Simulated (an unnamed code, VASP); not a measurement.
# Cross-check of AlCo between VASP and the unnamed code, part 2 of 2

Aim: how closely do two programs agree when they are given the same cell, functional and k mesh? The cell is taken from a series of runs on this material, whose earlier steps may have relaxed, scaled, displaced or heated it; both programs get it as it stands.

VASP 6.6.1 and the unnamed code.

So far: Starting point; the unnamed code: zone-centre phonons, PBEsol.

**3. VASP: zone-centre phonons, PBEsol**

Level of this step: PBEsol, no spin polarisation; plane waves and PAW (Al, Co) (VASP).

The same cell, functional, mesh and smearing now go to VASP, with its own data sets.

Lines of VASP's logs that name or quote its potential files are left out.

Contents of INCAR:

```
SYSTEM = AlCo
PREC = Accurate
ENCUT = 600
EDIFF = 1E-08
NELM = 120
ISMEAR = 1
SIGMA = 0.2
LREAL = .FALSE.
ALGO = Normal
GGA = PS
NBANDS = 12
LASPH = .TRUE.
LORBIT = 11
LWAVE = .FALSE.
LCHARG = .FALSE.
ISIF = 2
IBRION = 8
GGA_COMPAT = .FALSE.
KPAR = 2
```

Contents of POSCAR:

```
AlCo
1.0
    2.7093205714      0.0000000000      0.0000000000
    0.0000000000      2.7093205714      0.0000000000
    0.0000000000      0.0000000000      2.9594327183
Al Co
1 1
Direct
    0.0000000000      0.0000000000      0.0000000000
    0.5000000000      0.5000000000      0.5000000000
```

Contents of KPOINTS:

```
Automatic mesh
0
Gamma
16 16 16
0 0 0
```

The projector-augmented-wave data sets are Al and Co (PBE family, release 64).

Launch:

```sh
> mpirun -np 2 vasp_std
```

Numbers of over 12 decimals in the logs are rounded to 6 here.

What it wrote:

```text
[banner, memory and clock lines left out]
running    2 mpi-ranks, on    1 nodes
 distrk:  each k-point on    1 cores,    2 groups
 distr:  one band on    1 cores,    1 groups

 POSCAR found type information on POSCAR AlCo
 POSCAR found :  2 types and       2 ions
|                                                                             |
|               ----> ADVICE to this user running VASP <----                  |
|                                                                             |
|     You enforced a specific xc type in the INCAR file but a different       |
|     [... a line on the potential file left out ...]
|     I HOPE YOU KNOW WHAT YOU ARE DOING!                                     |
|                                                                             |

 LDA part: xc-table for (Slater+PW92), standard interpolation
 POSCAR, INCAR and KPOINTS ok, starting setup
 FFT: planning ... GRIDC
 FFT: planning ... GRID_SOFT
 FFT: planning ... GRID
 WAVECAR not read
 entering main loop
       N       E                     dE             d eps       ncg     rms          rms(c)
DAV:   1     0.401387943435E+02    0.40139E+02   -0.59072E+03  9828   0.121E+03
DAV:   2    -0.130855808659E+02   -0.53224E+02   -0.49130E+02 10032   0.194E+02
DAV:   3    -0.148911029121E+02   -0.18055E+01   -0.17877E+01 11688   0.419E+01
DAV:   4    -0.149185023353E+02   -0.27399E-01   -0.27390E-01 10972   0.467E+00
DAV:   5    -0.149194192234E+02   -0.91689E-03   -0.91687E-03 11924   0.937E-01    0.138E+01
DAV:   6    -0.174250943011E+02   -0.25057E+01   -0.64039E+01 10872   0.111E+02    0.169E+01
DAV:   7    -0.130586190149E+02    0.43665E+01   -0.29357E+01 10996   0.704E+01    0.193E+00
DAV:   8    -0.130264072272E+02    0.32212E-01   -0.19800E-01 10624   0.365E+00    0.114E+00
DAV:   9    -0.130113351150E+02    0.15072E-01   -0.27237E-02 12856   0.212E+00    0.294E-01
DAV:  10    -0.130108988218E+02    0.43629E-03   -0.53044E-04 11476   0.229E-01    0.155E-01
DAV:  11    -0.130108695417E+02    0.29280E-04   -0.37466E-05 12224   0.631E-02    0.211E-02
DAV:  12    -0.130108670806E+02    0.24610E-05   -0.46180E-06 11780   0.222E-02    0.714E-03
DAV:  13    -0.130108668867E+02    0.19393E-06   -0.23242E-07 14520   0.486E-03    0.122E-03
DAV:  14    -0.130108669065E+02   -0.19765E-07   -0.11093E-08  7004   0.907E-04    0.461E-04
DAV:  15    -0.130108669154E+02   -0.88980E-08   -0.17456E-09  5688   0.543E-04
   1 F= -.13010867E+02 E0= -.13010307E+02  d E =-.167832E-02
 Linear response reoptimize wavefunctions to high precision
DAV:   1    -0.130108669184E+02   -0.30349E-08   -0.33876E-10  6360   0.250E-04
DAV:   2    -0.130108669184E+02   -0.64801E-11   -0.70454E-11  5412   0.972E-05
 Linear response DOF=           4
 Linear response progress:
  Degree of freedom:   1/  4
       N       E                     dE             d eps       ncg     rms          rms(c)
RMM:   1    -0.563232886508E-02   -0.56323E-02   -0.79474E-04 38520   0.591E-01
RMM:   2    -0.535364109256E-02    0.27869E-03   -0.16418E-04 26614   0.208E-01    0.563E-02
RMM:   3    -0.535137614794E-02    0.22649E-05   -0.88435E-05 28537   0.733E-02    0.288E-02
RMM:   4    -0.542955482188E-02   -0.78179E-04   -0.35066E-05 28442   0.447E-02    0.555E-03
RMM:   5    -0.543817930090E-02   -0.86245E-05   -0.23354E-06 29239   0.111E-02    0.228E-03
RMM:   6    -0.544054603085E-02   -0.23667E-05   -0.96504E-08 29573   0.257E-03    0.476E-04
RMM:   7    -0.544047331874E-02    0.72712E-07   -0.11146E-08 28588   0.976E-04    0.440E-04
RMM:   8    -0.544043685262E-02    0.36466E-07   -0.20752E-09 28340   0.444E-04    0.276E-04
RMM:   9    -0.544063999179E-02   -0.20314E-06   -0.81978E-10 31293   0.147E-04    0.757E-06
RMM:  10    -0.544062308352E-02    0.16908E-07   -0.12147E-10 31341   0.457E-05    0.201E-05
RMM:  11    -0.544062796885E-02   -0.48853E-08   -0.91878E-11 31322   0.193E-05    0.103E-06
 first order change of Fermi-energy  -0.10411E-03
 force on displaced ion       1 direction 1 :  -8.533   0.000   0.000
 Linear response progress:
  Degree of freedom:   2/  4
       N       E                     dE             d eps       ncg     rms          rms(c)
RMM:   1    -0.739040754537E-02   -0.73904E-02    0.64488E-03 21168   0.759E-01
RMM:   2    -0.699637985771E-02    0.39403E-03   -0.13895E-04 14357   0.304E-01    0.735E-02
RMM:   3    -0.695315101413E-02    0.43229E-04   -0.24265E-04 15711   0.120E-01    0.334E-02
RMM:   4    -0.704596599880E-02   -0.92815E-04   -0.66811E-05 15868   0.610E-02    0.747E-03
RMM:   5    -0.705579770303E-02   -0.98317E-05   -0.38357E-06 15948   0.152E-02    0.349E-03
RMM:   6    -0.705862237826E-02   -0.28247E-05   -0.36514E-07 14447   0.679E-03    0.214E-03
RMM:   7    -0.705945301532E-02   -0.83064E-06   -0.61178E-08 14537   0.346E-03    0.590E-04
RMM:   8    -0.705886539271E-02    0.58762E-06   -0.13193E-08 16995   0.923E-04    0.367E-04
RMM:   9    -0.705931502002E-02   -0.44963E-06   -0.24432E-09 16920   0.245E-04    0.211E-05
RMM:  10    -0.705928753344E-02    0.27487E-07   -0.28683E-10 17332   0.860E-05    0.316E-05
RMM:  11    -0.705931555586E-02   -0.28022E-07   -0.12916E-10 17028   0.295E-05    0.911E-06
RMM:  12    -0.705931248685E-02    0.30690E-08   -0.53770E-11 17760   0.140E-05    0.112E-06
 first order change of Fermi-energy   0.15242E-03
 force on displaced ion       1 direction 3 :   0.000  -0.000  -9.109
 Linear response progress:
  Degree of freedom:   3/  4
       N       E                     dE             d eps       ncg     rms          rms(c)
RMM:   1    -0.166587912917E+00   -0.16659E+00   -0.10183E-01 26089   0.261E+00
RMM:   2    -0.166592477571E+00   -0.45647E-05   -0.28341E-03 26357   0.538E-01    0.170E-01
RMM:   3    -0.166443826142E+00    0.14865E-03   -0.17905E-04 27578   0.115E-01    0.102E-01
RMM:   4    -0.166755975809E+00   -0.31215E-03   -0.26573E-04 29145   0.125E-01    0.811E-03
RMM:   5    -0.166734604522E+00    0.21371E-04   -0.65048E-06 30188   0.270E-02    0.642E-03
RMM:   6    -0.166716856156E+00    0.17748E-04   -0.27713E-07 27421   0.622E-03    0.508E-03
RMM:   7    -0.166677892403E+00    0.38964E-04   -0.27653E-07 26087   0.667E-03    0.700E-04
RMM:   8    -0.166668747154E+00    0.91452E-05   -0.11552E-07 31042   0.273E-03    0.712E-04
RMM:   9    -0.166675357477E+00   -0.66103E-05   -0.29845E-08 28975   0.141E-03    0.125E-04
RMM:  10    -0.166674082711E+00    0.12748E-05   -0.44543E-09 31019   0.374E-04    0.354E-05
RMM:  11    -0.166674209761E+00   -0.12705E-06   -0.28835E-09 33107   0.121E-04    0.239E-05
RMM:  12    -0.166674439491E+00   -0.22973E-06   -0.27683E-09 30986   0.876E-05    0.627E-06
RMM:  13    -0.166674394867E+00    0.44624E-07   -0.27417E-09 32363   0.538E-05    0.105E-06
RMM:  14    -0.166674386234E+00    0.86337E-08   -0.27310E-09 33816   0.438E-05    0.400E-07
 first order change of Fermi-energy   0.14529E-02
 force on displaced ion       2 direction 1 :  -8.541   0.000   0.000
 Linear response progress:
  Degree of freedom:   4/  4
       N       E                     dE             d eps       ncg     rms          rms(c)
RMM:   1    -0.170710699166E+00   -0.17071E+00   -0.10997E-01 14461   0.259E+00
RMM:   2    -0.169649361767E+00    0.10613E-02   -0.27583E-03 14532   0.566E-01    0.167E-01
RMM:   3    -0.169673478890E+00   -0.24117E-04   -0.20877E-04 15307   0.115E-01    0.981E-02
RMM:   4    -0.170132455174E+00   -0.45898E-03   -0.17625E-04 16276   0.988E-02    0.990E-03
RMM:   5    -0.170114157254E+00    0.18298E-04   -0.76115E-06 16555   0.262E-02    0.636E-03
RMM:   6    -0.170105931219E+00    0.82260E-05   -0.84525E-07 14589   0.112E-02    0.347E-03
RMM:   7    -0.170076367843E+00    0.29563E-04   -0.22314E-07 16943   0.403E-03    0.572E-04
RMM:   8    -0.170070726188E+00    0.56417E-05   -0.94626E-09 16993   0.105E-03    0.135E-04
RMM:   9    -0.170070287270E+00    0.43892E-06   -0.47113E-09 17075   0.297E-04    0.393E-05
RMM:  10    -0.170069965807E+00    0.32146E-06   -0.27731E-09 17779   0.133E-04    0.187E-05
RMM:  11    -0.170070009767E+00   -0.43959E-07   -0.34061E-09 17083   0.768E-05    0.186E-06
RMM:  12    -0.170070016103E+00   -0.63365E-08   -0.33491E-09 18263   0.452E-05    0.117E-06
 first order change of Fermi-energy   0.37534E-02
 force on displaced ion       2 direction 3 :  -0.000  -0.000  -9.106
 Linear response finished
```

Parts of OUTCAR (step 3):

```text
ion  position               nearest neighbor table
   1  0.000  0.000  0.000-   2 2.42   2 2.42   2 2.42   2 2.42   2 2.42   2 2.42   2 2.42   2 2.42

  LATTYP: Found a simple tetragonal cell.
 ALAT       =     2.7093205714
 C/A-ratio  =     1.0923154497

 Subroutine GETGRP returns: Found 16 space group operations
 (whereof 16 operations were pure point group operations)

The static configuration has the point symmetry D_4h.

 Found    405 irreducible k-points:

   k-points           NKPTS =    405   k-points in BZ     NKDIM =    405   number of bands    NBANDS=     12

   dimension x,y,z NGX =    24 NGY =   24 NGZ =   24
   dimension x,y,z NGXF=    48 NGYF=   48 NGZF=   48

   ENCUT  =  600.0 eV  44.10 Ry    6.64 a.u.   5.41  5.41  5.91*2*pi/ulx,y,z

   NELECT =      12.0000    total number of electrons

 k-points in reciprocal lattice and weights: Automatic mesh
   0.00000000  0.00000000  0.00000000       0.000
   0.06250000  0.00000000  0.00000000       0.001
   0.12500000  0.00000000  0.00000000       0.001
   0.18750000  0.00000000  0.00000000       0.001
   0.25000000  0.00000000  0.00000000       0.001
   0.31250000  0.00000000  0.00000000       0.001
   0.37500000  0.00000000  0.00000000       0.001
   0.43750000  0.00000000  0.00000000       0.001
   0.50000000  0.00000000  0.00000000       0.000
[...]
0.50000000  0.43750000  0.50000000       0.001
   0.50000000  0.50000000  0.50000000       0.000

 average (electrostatic) potential at core
       1 -67.9755       2 -76.8106

  Total        1.6729773      1.6729773      0.0069326      0.0000000     -0.0000000      0.0000000
  in kB      123.3875554    123.3875554      0.5113012      0.0000000     -0.0000000      0.0000000
  external PRESSURE =      82.4288040 kB  Pullay stress =       0.0000000 kB

  energy-cutoff  :      600.00
  volume of cell :       21.72
      direct lattice vectors                 reciprocal lattice vectors
     2.709320571  0.000000000  0.000000000     0.369096227  0.000000000  0.000000000
     0.000000000  2.709320571  0.000000000     0.000000000  0.369096227  0.000000000
     0.000000000  0.000000000  2.959432718     0.000000000  0.000000000  0.337902597

 POSITION                                       TOTAL-FORCE (eV/Angst)
 -----------------------------------------------------------------------------------
      0.00000      0.00000      0.00000         0.000000      0.000000      0.000000
      1.35466      1.35466      1.47972         0.000000      0.000000      0.000000
 -----------------------------------------------------------------------------------
    total drift:                                0.000000      0.000000     -0.000000

 Eigenvectors and eigenvalues of the dynamical matrix
 ----------------------------------------------------

   1 f  =   10.967100 THz    68.908321 2PiTHz  365.823077 cm-1    45.356260 meV
             X         Y         Z           dx          dy          dz
      0.000000  0.000000  0.000000     0.000000    0.000000    0.828261
      1.354660  1.354660  1.479716     0.000000   -0.000000   -0.560343

   2 f  =   10.616738 THz    66.706932 2PiTHz  354.136262 cm-1    43.907281 meV
             X         Y         Z           dx          dy          dz
      0.000000  0.000000  0.000000    -0.790518    0.246639   -0.000000
      1.354660  1.354660  1.479716     0.535140   -0.166962    0.000000

   3 f  =   10.616738 THz    66.706932 2PiTHz  354.136262 cm-1    43.907281 meV
             X         Y         Z           dx          dy          dz
      0.000000  0.000000  0.000000    -0.246639   -0.790518    0.000000
      1.354660  1.354660  1.479716     0.166962    0.535140   -0.000000

   4 f/i=    0.000736 THz     0.004622 2PiTHz    0.024537 cm-1     0.003042 meV
             X         Y         Z           dx          dy          dz
      0.000000  0.000000  0.000000    -0.000000   -0.000000    0.560343
      1.354660  1.354660  1.479716    -0.000000   -0.000000    0.828261

   5 f/i=    0.002336 THz     0.014680 2PiTHz    0.077935 cm-1     0.009663 meV
             X         Y         Z           dx          dy          dz
      0.000000  0.000000  0.000000    -0.560555   -0.005355   -0.000000
      1.354660  1.354660  1.479716    -0.828062   -0.007910   -0.000000

   6 f/i=    0.002336 THz     0.014680 2PiTHz    0.077935 cm-1     0.009663 meV
             X         Y         Z           dx          dy          dz
      0.000000  0.000000  0.000000     0.005355   -0.560555   -0.000000
      1.354660  1.354660  1.479716     0.007910   -0.828062   -0.000000

 ELASTIC MODULI CONTR FROM IONIC RELAXATION (kBar)
 Direction    XX          YY          ZZ          XY          YZ          ZX
 --------------------------------------------------------------------------------
 XX           0.0000      0.0000      0.0000      0.0000      0.0000      0.0000
 YY           0.0000      0.0000      0.0000      0.0000      0.0000      0.0000
 ZZ           0.0000      0.0000      0.0000      0.0000      0.0000      0.0000
 XY           0.0000      0.0000      0.0000      0.0000      0.0000      0.0000
 YZ           0.0000      0.0000      0.0000      0.0000      0.0000      0.0000
 ZX           0.0000      0.0000      0.0000      0.0000      0.0000      0.0000
 --------------------------------------------------------------------------------
```

This run has no spin polarisation, so a moment on Co, if there is one, isn't seen. Energies printed during the response cycles are not total energies of the cell. The PAW data sets were made with PBE, which is usual practice but a small mismatch for other functionals.

**4. Comparison**

Known differences besides the potentials themselves: the data sets hold 20 valence electrons in the unnamed code (on its PAW soft_1 files) and 12 in VASP; the cutoff is 420 eV in the unnamed code and 600 eV in VASP; the unnamed code makes its cores anew for this functional, VASP keeps those of its PBE data sets. Total energies have different zeros and are not compared.

The two programs side by side:

```csv
quantity,unnamed code,VASP,difference
optical mode 1 to 2 (cm⁻¹),352.9,354.1,-0.36 %
optical mode 3 (cm⁻¹),364.0,365.8,-0.49 %
```

Modes are paired by rising frequency, not by their patterns, so a pair may set unlike modes beside each other; they are those without the splitting of longitudinal modes.

**5. Outcome**

```yaml
r_m_s_difference_of_the_optical_zone_centre_modes_each_program_s_sorted_by_frequency_zone_centre_phonons_pbesol: 1.5 cm⁻¹
```

In words: The r.m.s. difference of the optical zone-centre modes, each program's sorted by frequency is 1.5 cm⁻¹ (zone-centre phonons, PBEsol). The data sets hold unlike numbers of valence electrons (20 in the unnamed code and 12 in VASP), so part of the differences may come from the potentials. How closely two codes agree says nothing of how well the functional describes the real material.

[Lines on the potential files, build, host, timing and source positions are cut from VASP's logs without a mark.]

[Logs are printed without paths, hosts, clocks, repeated set-up lines and the standing remarks that a program may print on its own settings, such as how far it seeks lower states.]

[Hosts, paths, dates, database ids (printed as entryN), source tags and the programs' standing remarks are cut or masked in the printed files.]

[VASP runs that did not converge can be left out without a line of their own.]
